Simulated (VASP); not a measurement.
# LuBRh3 (Pm-3m) in VASP: a series of runs

The runs below take LuBRh3 through single point, with PBE.

All numbers are computed with VASP 6.6.1; they aren't measurements. Logs are shortened: lines on timing, memory, paths and dates and some standing lists are left out, and cuts for length are marked.

## Step 1: The structure

The structure is cubic, space group Pm-3m (No. 221). The conventional cell has a = 4.120 Å, b = 4.120 Å, c = 4.120 Å, α = 90.00°, β = 90.00°, γ = 90.00°. Lu (site symmetry m-3m) is surrounded by 12 Rh at 2.91 Å. Around B (site symmetry m-3m) lie 6 Rh at 2.06 Å. Rh (site symmetry 4/mmm) has 2 B at 2.06 Å as nearest neighbours.

## Step 2: Single point, PBE

The input, INCAR:

```
SYSTEM = LuBRh3
PREC = Accurate
ENCUT = 520
EDIFF = 1E-6
ISMEAR = -1
SIGMA = 0.15
LREAL = .FALSE.
LASPH = .TRUE.
NELM = 80
ALGO = Fast
ISIF = 2
LWAVE = .FALSE.
LCHARG = .TRUE.
GGA = PE
LELF = .TRUE.
LVHAR = .TRUE.
NBANDS = 44
```

The input, KPOINTS:

```
regular mesh
0
G
  6 6 6
  0 0 0
```

The input, POSCAR:

```
LuBRh3
1.0
    4.1200000000      0.0000000000      0.0000000000
    0.0000000000      4.1200000000      0.0000000000
    0.0000000000      0.0000000000      4.1200000000
Lu B Rh
1 1 3
Direct
    0.0000000000      0.0000000000      0.0000000000
    0.5000000000      0.5000000000      0.5000000000
    0.0000000000      0.5000000000      0.5000000000
    0.5000000000      0.0000000000      0.5000000000
    0.5000000000      0.5000000000      0.0000000000
```

Potentials or basis: VASP PAW PBE potentials, release 64 (Lu, B, Rh_pv).

Command:

```console
> cat potpaw_PBE.64/Lu/POTCAR potpaw_PBE.64/B/POTCAR potpaw_PBE.64/Rh_pv/POTCAR > POTCAR
> mpirun -np 1 vasp_std > vasp.out
```

OUTCAR:

```text
SYSTEM = LuBRh3
   PREC = Accurate
   ENCUT = 520
   EDIFF = 1E-6
   ISMEAR = -1
   LREAL = .FALSE.
   LASPH = .TRUE.
   NELM = 80
   ISIF = 2
   GGA = PE

 ion  position               nearest neighbor table
   1  0.000  0.000  0.000-   3 2.91   4 2.91   5 2.91   3 2.91   4 2.91   3 2.91   5 2.91   3 2.91
                             4 2.91   5 2.91   4 2.91   5 2.91
   2  0.500  0.500  0.500-   3 2.06   4 2.06   5 2.06   5 2.06   4 2.06   3 2.06
   3  0.000  0.500  0.500-   2 2.06   2 2.06   4 2.91   5 2.91   1 2.91   5 2.91   1 2.91   4 2.91
                             1 2.91   1 2.91   4 2.91   5 2.91   5 2.91   4 2.91
   4  0.500  0.000  0.500-   2 2.06   2 2.06   3 2.91   5 2.91   1 2.91   5 2.91   1 2.91   3 2.91
                             5 2.91   5 2.91   1 2.91   3 2.91   1 2.91   3 2.91
   5  0.500  0.500  0.000-   2 2.06   2 2.06   3 2.91   4 2.91   1 2.91   3 2.91   4 2.91   1 2.91
                             4 2.91   4 2.91   1 2.91   3 2.91   3 2.91   1 2.91

  LATTYP: Found a simple cubic cell.
 ALAT       =     4.1200000000

  Lattice vectors:

 A1 = (   4.1200000000,   0.0000000000,   0.0000000000)
 A2 = (   0.0000000000,   4.1200000000,   0.0000000000)
 A3 = (   0.0000000000,   0.0000000000,   4.1200000000)

Analysis of symmetry for initial positions (statically):
=====================================================================
 Subroutine PRICEL returns:
 Original cell was already a primitive cell.

 Routine SETGRP: Setting up the symmetry group for a
 simple cubic supercell.

 Subroutine GETGRP returns: Found 48 space group operations
 (whereof 48 operations were pure point group operations)
 out of a pool of 48 trial point group operations.

The static configuration has the point symmetry O_h .

Analysis of symmetry for dynamics (positions and initial velocities):
=====================================================================
 Subroutine PRICEL returns:
 Original cell was already a primitive cell.

 Routine SETGRP: Setting up the symmetry group for a
 simple cubic supercell.

 Subroutine GETGRP returns: Found 48 space group operations
 (whereof 48 operations were pure point group operations)
 out of a pool of 48 trial point group operations.

The dynamic configuration has the point symmetry O_h .

 Subroutine INISYM returns: Found 48 space group operations
 (whereof 48 operations are pure point group operations),
 and found     1 'primitive' translations

[... 95 lines left out ...]
   EDIFF  = 0.1E-05   stopping-criterion for ELM
   LREAL  =      F    real-space projection
   EDIFFG = 0.1E-04   stopping-criterion for IOM
   NSW    =      0    number of steps for IOM
   IBRION =     -1    ionic relax: 0-MD 1-quasi-New 2-CG
   NFREE  =      0    steps in history (QN), initial steepest desc. (CG)
   ISIF   =      2    stress and relaxation
   ISYM   =      2    0-nonsym 1-usesym 2-fastsym
   POTIM  = 0.5000    time-step for ionic-motion
   TEBEG  =    0.0;   TEEND  =   0.0 temperature during run
   PSTRESS=    0.0 pullay stress
   NELECT =      73.0000    total number of electrons
   NUPDOWN=      -1.0000    fix difference up-down
   EMIN   =  10.00;   EMAX   =-10.00  energy-range for DOS
   EFERMI =   0.00;   METHOD = LEGACY
   ISMEAR =    -1;   SIGMA  =   0.15  broadening in eV -4-tet -1-fermi 0-gaus
   EFERMI_NEDOS =   21; number of points for ismear=-14 and -15
   IALGO  =     68    algorithm
   IMIX   =      4    mixing-type and parameters
     AMIX     =   0.40;   BMIX     =  1.00
     AMIX_MAG =   1.60;   BMIX_MAG =  1.00
  volume/ion in A,a.u.               =      13.99        94.39
  Fermi-wavevector in a.u.,A,eV,Ry     =   1.660677  3.138225 37.522812  2.757849
  Thomas-Fermi vector in A             =   2.747872
   LORBIT       =      0    0 simple, 1 ext, 2 COOP (PROOUT), +10 PAW based schemes
   GGA     = PE    functional components
   LHFCALC =     F    Hartree Fock is set to
   AEXX    =    0.0000 exact exchange contribution
   IVDW    =     0    specifies the selected vdW correction
   LEPSILON=     F    determine dielectric tensor
   LRPA    =     F    only Hartree local field effects (RPA)
 non-spin polarized calculation
 RMM-DIIS sequential band-by-band and
  energy-cutoff  :      520.00
  volume of cell :       69.93
 maximum number of plane-waves:      1924
 NGX is ok and might be reduce to    32
   NGX = 15   NGY = 15   NGZ = 15

 number of electron      73.0000049 magnetization

 Free energy of the ion-electron system (eV)
  ---------------------------------------------------
  ext. energy  EPLUGINS =         0.00000000
  ---------------------------------------------------
  free energy    TOTEN  =       -36.99182670 eV

  energy without entropy =      -36.79486304  energy(sigma->0) =      -36.89334487

 E-fermi :   8.3425     XC(G=0): -13.2079

 val. band max:        8.2650272169   @ k =   0.1667   0.1667   0.0000
 cond. band min:       8.3900339543   @ k =   0.5000   0.3333   0.3333
 fundamental gap:      0.1250067374
 Fermi energy:         8.3425302119

 k-point     1 :       0.0000    0.0000    0.0000
  band No.  band energies     occupation
      1     -46.8505      2.00000
      2     -38.1780      2.00000
      3     -38.1780      2.00000
      4     -38.1780      2.00000
      5     -37.6581      2.00000
      6     -37.6581      2.00000
[... 929 lines left out ...]
     43      14.6077      0.00000
     44      14.6094      0.00000

------------------------ aborting loop because EDIFF is reached ----------------------------------------

  FORCE on cell =-STRESS in cart. coord.  units (eV):
  Direction    XX          YY          ZZ          XY          YZ          ZX
  --------------------------------------------------------------------------------------
  -------------------------------------------------------------------------------------
  Total        3.6816851      3.6816851      3.6816851      0.0000000     -0.0000000     -0.0000000
  in kB       84.3462114     84.3462114     84.3462114      0.0000000     -0.0000000     -0.0000000
  external PRESSURE =      84.3462114 kB  Pullay stress =       0.0000000 kB

 VOLUME and BASIS-vectors are now :
 -----------------------------------------------------------------------------
  energy-cutoff  :      520.00
  volume of cell :       69.93
      direct lattice vectors                 reciprocal lattice vectors
     4.120000000  0.000000000  0.000000000     0.242718447  0.000000000  0.000000000
     0.000000000  4.120000000  0.000000000     0.000000000  0.242718447  0.000000000
     0.000000000  0.000000000  4.120000000     0.000000000  0.000000000  0.242718447

 POSITION                                       TOTAL-FORCE (eV/Angst)
 -----------------------------------------------------------------------------------
      0.00000      0.00000      0.00000         0.000000      0.000000      0.000000
      2.06000      2.06000      2.06000         0.000000      0.000000      0.000000
      0.00000      2.06000      2.06000         0.000000      0.000000      0.000000
      2.06000      0.00000      2.06000         0.000000      0.000000      0.000000
      2.06000      2.06000      0.00000         0.000000      0.000000      0.000000
 -----------------------------------------------------------------------------------
    total drift:                               -0.000000     -0.000000     -0.000000

  FREE ENERGIE OF THE ION-ELECTRON SYSTEM (eV)
  ---------------------------------------------------
  free  energy   TOTEN  =       -36.9918267031 eV

  energy  without entropy=      -36.7948630397  energy(sigma->0) =      -36.89334487
```

OSZICAR:

```text
N       E                     dE             d eps       ncg     rms          rms(c)
DAV:   1     0.745097956661E+03    0.74510E+03   -0.38499E+04  2740   0.473E+03
DAV:   2     0.347296291344E+02   -0.71037E+03   -0.69008E+03  2148   0.872E+02
DAV:   3    -0.355645813015E+02   -0.70294E+02   -0.66906E+02  1868   0.167E+02
[... 26 lines left out ...]
RMM:  30    -0.369918252425E+02   -0.13959E-05   -0.23460E-05  1558   0.130E-02    0.268E-02
RMM:  31    -0.369918260771E+02   -0.83454E-06   -0.20301E-05  1674   0.127E-02    0.240E-02
RMM:  32    -0.369918263634E+02   -0.28631E-06   -0.12190E-05  1610   0.111E-02    0.208E-02
RMM:  33    -0.369918266749E+02   -0.31156E-06   -0.12435E-05  1517   0.112E-02    0.171E-02
RMM:  34    -0.369918267031E+02   -0.28152E-07   -0.62121E-06  1414   0.922E-03
   1 F= -.36991827E+02 E0= -.36893345E+02  d E =-.196964E+00
```

Run time: 2.9 min. Hardware: 1 thread of Intel Xeon Platinum 8488C (Sapphire Rapids), shared host; peak memory 0.22 GiB.

Results:

```yaml
Free_energy: -36.9918 eV
Pressure: 8.4 GPa
Band_gap_on_the_k_mesh: none (metal or under the smearing width)
```

## Step 3: Single point, PBE

The input, INCAR:

```
SYSTEM = LuBRh3
PREC     = Accurate       ! precision mode
ENCUT    = 520            ! plane-wave cutoff, eV
EDIFF    = 1E-6           ! SCF threshold, eV
ISMEAR   = -1             ! smearing method
SIGMA    = 0.15           ! smearing width, eV
LREAL    = .False.        ! projectors in reciprocal space
LASPH    = .True.         ! aspherical terms in the spheres
NELM     = 80             ! most SCF steps
ALGO     = Fast           ! electronic algorithm
ISIF     = 2              ! what is computed and relaxed
LWAVE    = .False.        ! write WAVECAR
LCHARG   = .False.        ! write CHGCAR
GGA      = PE             ! functional
NBANDS   = 44             ! bands
```

The input, KPOINTS:

```
Automatic mesh
0
Gamma
  4 4 4
  0 0 0
```

POSCAR is that of step 2.

Potentials or basis: VASP PAW PBE potentials, release 64 (Lu, B, Rh_pv).

Command:

```console
> cat potpaw_PBE.64/Lu/POTCAR potpaw_PBE.64/B/POTCAR potpaw_PBE.64/Rh_pv/POTCAR > POTCAR
> mpirun -np 1 vasp_std > vasp.out
```

It took 1.7 min on 1 thread of Intel Xeon Platinum 8488C (Sapphire Rapids), shared host; peak memory 0.19 GiB.

The run converged. Its results:

```yaml
Free_energy: -36.9955 eV
Pressure: 7.0 GPa
Band_gap_on_the_k_mesh: none (metal or under the smearing width)
```

Levels at points of the mesh, in eV from the Fermi level:
```tsv
k point	band 32	band 33	band 34	band 35	band 36	band 37	band 38	band 39	band 40	band 41
(0.00, 0.00, 0.00)	-1.34	-0.74	-0.74	-0.74	0.28	0.30	0.30	0.30	4.09	4.09
(0.50, 0.00, 0.00)	-1.57	-1.37	-1.22	-1.22	-0.78	0.30	2.00	2.00	3.54	4.00
(0.50, 0.50, 0.00)	-2.31	-2.27	-1.48	-1.21	-0.83	-0.69	1.60	1.60	3.49	3.49
(0.50, 0.50, 0.50)	-1.32	-1.32	0.12	0.12	0.12	1.24	1.24	1.24	2.42	2.42
```

Caveat: the k mesh is coarse (spacing up to 0.38 Å⁻¹), so the values aren't converged. Spin-orbit coupling is left out, which matters for the levels of Lu.
